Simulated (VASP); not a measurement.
# YTe (Fm-3m) in VASP: single point with LDA

Aim: the single point of YTe with LDA.

Program: VASP 6.6.1. These are calculated values, not measurements. Logs are shortened: lines on timing, memory, paths and dates and some standing lists are left out, and cuts for length are marked.

## 1. The cell of the first run

Symmetry: Fm-3m, No. 225, cubic system. The conventional cell has a = 6.080 Å, b = 6.080 Å, c = 6.080 Å, α = 90.00°, β = 90.00°, γ = 90.00°. Y (site symmetry m-3m) has 6 Te at 3.04 Å within 4.0 Å. Te (site symmetry m-3m) has 6 Y at 3.04 Å within 4.0 Å.

## 2. Single point, LDA

INCAR

```
  PREC = Accurate
  ENCUT = 520
  EDIFF = 1E-6
  ISMEAR = -1
  SIGMA = 0.05
  LREAL = False
  LASPH = True
  NELM = 100
  ALGO = Normal
  ISIF = 2
  LWAVE = False
  LCHARG = False
  GGA = CA
  NBANDS = 16
```

KPOINTS

```
Automatic mesh
0
Gamma
  10 10 10
```

POSCAR

```
YTe
1.0
    0.0000000000      3.0400000000      3.0400000000
    3.0400000000      0.0000000000      3.0400000000
    3.0400000000      3.0400000000      0.0000000000
Y Te
1 1
Direct
    0.5000000000      0.5000000000      0.5000000000
    0.0000000000      0.0000000000      0.0000000000
```

Potentials or basis: VASP PAW LDA potentials, release 64 (Y_sv, Te).

On the command line:

```sh
$ cat potpaw_LDA.64/Y_sv/POTCAR potpaw_LDA.64/Te/POTCAR > POTCAR
$ mpirun -np 1 vasp_std > vasp.out
```

OUTCAR:

```text
PREC = Accurate
   ENCUT = 520
   EDIFF = 1E-6
   ISMEAR = -1
   LREAL = False
   LASPH = True
   NELM = 100
   ISIF = 2
   GGA = CA

 ion  position               nearest neighbor table
   1  0.500  0.500  0.500-   2 3.04   2 3.04   2 3.04   2 3.04   2 3.04   2 3.04
   2  0.000  0.000  0.000-   1 3.04   1 3.04   1 3.04   1 3.04   1 3.04   1 3.04

  LATTYP: Found a face centered cubic cell.
 ALAT       =     6.0800000000

  Lattice vectors:

 A1 = (   0.0000000000,   3.0400000000,   3.0400000000)
 A2 = (   3.0400000000,   0.0000000000,   3.0400000000)
 A3 = (   3.0400000000,   3.0400000000,   0.0000000000)

Analysis of symmetry for initial positions (statically):
=====================================================================
 Subroutine PRICEL returns:
 Original cell was already a primitive cell.

 Routine SETGRP: Setting up the symmetry group for a
 face centered cubic supercell.

 Subroutine GETGRP returns: Found 48 space group operations
 (whereof 48 operations were pure point group operations)
 out of a pool of 48 trial point group operations.

The static configuration has the point symmetry O_h .

Analysis of symmetry for dynamics (positions and initial velocities):
=====================================================================
 Subroutine PRICEL returns:
 Original cell was already a primitive cell.

 Routine SETGRP: Setting up the symmetry group for a
 face centered cubic supercell.

 Subroutine GETGRP returns: Found 48 space group operations
 (whereof 48 operations were pure point group operations)
 out of a pool of 48 trial point group operations.

The dynamic configuration has the point symmetry O_h .

 Subroutine INISYM returns: Found 48 space group operations
 (whereof 48 operations are pure point group operations),
 and found     1 'primitive' translations

----------------------------------------------------------------------------------------

                                     Primitive cell

  volume of cell :      56.1889

  direct lattice vectors                    reciprocal lattice vectors
     0.000000000  3.040000000  3.040000000    -0.164473684  0.164473684  0.164473684
     3.040000000  0.000000000  3.040000000     0.164473684 -0.164473684  0.164473684
     3.040000000  3.040000000  0.000000000     0.164473684  0.164473684 -0.164473684

  length of vectors
     4.299209230  4.299209230  4.299209230     0.284876778  0.284876778  0.284876778

  position of ions in fractional coordinates (direct lattice)
[... 72 lines left out ...]
   ICHARG =      2    charge: 1-file 2-atom 10-const
   ISPIN  =      1    spin polarized calculation?
   LNONCOLLINEAR =      F non collinear calculations
   LSORBIT =      F    spin-orbit coupling
   LASPH  =      T    aspherical Exc in radial PAW
   ENCUT  =  520.0 eV  38.22 Ry    6.18 a.u.   7.99  7.99  7.99*2*pi/ulx,y,z
   NELM   =    100;   NELMIN=  2; NELMDL= -5     # of ELM steps
   EDIFF  = 0.1E-05   stopping-criterion for ELM
   LREAL  =      F    real-space projection
   EDIFFG = 0.1E-04   stopping-criterion for IOM
   NSW    =      0    number of steps for IOM
   IBRION =     -1    ionic relax: 0-MD 1-quasi-New 2-CG
   NFREE  =      0    steps in history (QN), initial steepest desc. (CG)
   ISIF   =      2    stress and relaxation
   ISYM   =      2    0-nonsym 1-usesym 2-fastsym
   POTIM  = 0.5000    time-step for ionic-motion
   TEBEG  =    0.0;   TEEND  =   0.0 temperature during run
   PSTRESS=    0.0 pullay stress
   NELECT =      17.0000    total number of electrons
   NUPDOWN=      -1.0000    fix difference up-down
   EMIN   =  10.00;   EMAX   =-10.00  energy-range for DOS
   EFERMI =   0.00;   METHOD = LEGACY
   ISMEAR =    -1;   SIGMA  =   0.05  broadening in eV -4-tet -1-fermi 0-gaus
   EFERMI_NEDOS =   21; number of points for ismear=-14 and -15
   IALGO  =     38    algorithm
   IMIX   =      4    mixing-type and parameters
     AMIX     =   0.40;   BMIX     =  1.00
     AMIX_MAG =   1.60;   BMIX_MAG =  1.00
  volume/ion in A,a.u.               =      28.09       189.59
  Fermi-wavevector in a.u.,A,eV,Ry     =   1.099025  2.076856 16.433877  1.207856
  Thomas-Fermi vector in A             =   2.235412
   LORBIT       =      0    0 simple, 1 ext, 2 COOP (PROOUT), +10 PAW based schemes
   GGA     = CA    functional components
   LHFCALC =     F    Hartree Fock is set to
   AEXX    =    0.0000 exact exchange contribution
   IVDW    =     0    specifies the selected vdW correction
   LEPSILON=     F    determine dielectric tensor
   LRPA    =     F    only Hartree local field effects (RPA)
 non-spin polarized calculation
  energy-cutoff  :      520.00
  volume of cell :       56.19
 maximum number of plane-waves:      1524
   NGX = 15   NGY = 15   NGZ = 15

 number of electron      17.0000001 magnetization

 Free energy of the ion-electron system (eV)
  ---------------------------------------------------
  ext. energy  EPLUGINS =         0.00000000
  ---------------------------------------------------
  free energy    TOTEN  =       -13.58269226 eV

  energy without entropy =      -13.57431695  energy(sigma->0) =      -13.57850460

 E-fermi :   6.9492     XC(G=0): -10.1526

 val. band max:        6.8629755889   @ k =  -0.4000   0.3000   0.0000
 cond. band min:       7.0081363283   @ k =   0.2000   0.0000   0.0000
 fundamental gap:      0.1451607394
 Fermi energy:         6.9491631853

 k-point     1 :       0.0000    0.0000    0.0000
  band No.  band energies     occupation
      1     -36.5759      2.00000
      2     -16.6994      2.00000
      3     -16.6994      2.00000
      4     -16.6994      2.00000
      5      -6.3652      2.00000
      6       4.7540      2.00000
[... 433 lines left out ...]
      3     -16.7368      2.00000
      4     -16.7330      2.00000
      5      -5.5632      2.00000
      6       1.6256      2.00000
[... 8 lines left out ...]
     15      13.7719      0.00000
     16      14.5138      0.00000

 [... further k-points ...]
[... 5 lines left out ...]
  --------------------------------------------------------------------------------------
  -------------------------------------------------------------------------------------
  Total       -0.5804830     -0.5804830     -0.5804830      0.0000000      0.0000000     -0.0000000
  in kB      -16.5519577    -16.5519577    -16.5519577      0.0000000      0.0000000     -0.0000000
  external PRESSURE =     -16.5519577 kB  Pullay stress =       0.0000000 kB

 VOLUME and BASIS-vectors are now :
 -----------------------------------------------------------------------------
  energy-cutoff  :      520.00
  volume of cell :       56.19
      direct lattice vectors                 reciprocal lattice vectors
     0.000000000  3.040000000  3.040000000    -0.164473684  0.164473684  0.164473684
     3.040000000  0.000000000  3.040000000     0.164473684 -0.164473684  0.164473684
     3.040000000  3.040000000  0.000000000     0.164473684  0.164473684 -0.164473684

 POSITION                                       TOTAL-FORCE (eV/Angst)
 -----------------------------------------------------------------------------------
      3.04000      3.04000      3.04000        -0.000000     -0.000000     -0.000000
      0.00000      0.00000      0.00000         0.000000      0.000000      0.000000
 -----------------------------------------------------------------------------------
    total drift:                                0.000000     -0.000000      0.000000

  FREE ENERGIE OF THE ION-ELECTRON SYSTEM (eV)
  ---------------------------------------------------
  free  energy   TOTEN  =       -13.5826922584 eV

  energy  without entropy=      -13.5743169515  energy(sigma->0) =      -13.57850460
```

OSZICAR:

```text
N       E                     dE             d eps       ncg     rms          rms(c)
DAV:   1     0.583735555253E+02    0.58374E+02   -0.73234E+03  1504   0.913E+02
DAV:   2    -0.100663357874E+02   -0.68440E+02   -0.64987E+02  2032   0.206E+02
DAV:   3    -0.139923438475E+02   -0.39260E+01   -0.38939E+01  2440   0.346E+01
DAV:   4    -0.140912034526E+02   -0.98860E-01   -0.98824E-01  1944   0.513E+00
DAV:   5    -0.140927507347E+02   -0.15473E-02   -0.15471E-02  2088   0.567E-01    0.235E+01
DAV:   6    -0.136493086076E+02    0.44344E+00   -0.57661E-01  1728   0.425E+00    0.167E+01
DAV:   7    -0.136025411600E+02    0.46767E-01   -0.42525E-01  2056   0.361E+00    0.280E+00
DAV:   8    -0.135831316357E+02    0.19410E-01   -0.11251E-01  1640   0.201E+00    0.345E-01
DAV:   9    -0.135828298621E+02    0.30177E-03   -0.53195E-03  1896   0.482E-01    0.233E-01
DAV:  10    -0.135826931883E+02    0.13667E-03   -0.62432E-04  1896   0.141E-01    0.164E-01
DAV:  11    -0.135826919146E+02    0.12737E-05   -0.74854E-05  1712   0.670E-02    0.375E-02
DAV:  12    -0.135826922584E+02   -0.34380E-06   -0.52587E-06  1960   0.161E-02
   1 F= -.13582692E+02 E0= -.13578505E+02  d E =-.837531E-02
```

Wall time 27 s (1 thread of Intel Xeon Platinum 8488C (Sapphire Rapids), shared host); peak memory 0.19 GiB.

Results:

```
Free energy : -13.5827 eV
Pressure    : -1.7 GPa
```

Levels at points of the mesh, in eV from the Fermi level:
| k point | band 6 | band 7 | band 8 | band 9 | band 10 | band 11 | band 12 | band 13 |
| --- | --- | --- | --- | --- | --- | --- | --- | --- |
| (0.00, 0.00, 0.00) | -2.20 | -2.20 | -2.20 | -0.32 | -0.32 | -0.32 | 0.30 | 0.30 |
| (0.50, 0.00, 0.00) | -6.39 | -4.19 | -4.19 | 1.61 | 1.72 | 1.72 | 1.88 | 4.58 |
| (0.50, 0.50, 0.00) | -5.13 | -3.33 | -3.33 | -1.97 | 1.22 | 1.44 | 2.51 | 2.51 |

Caveat: spin-orbit coupling is left out, which moves the levels of the heavy elements.
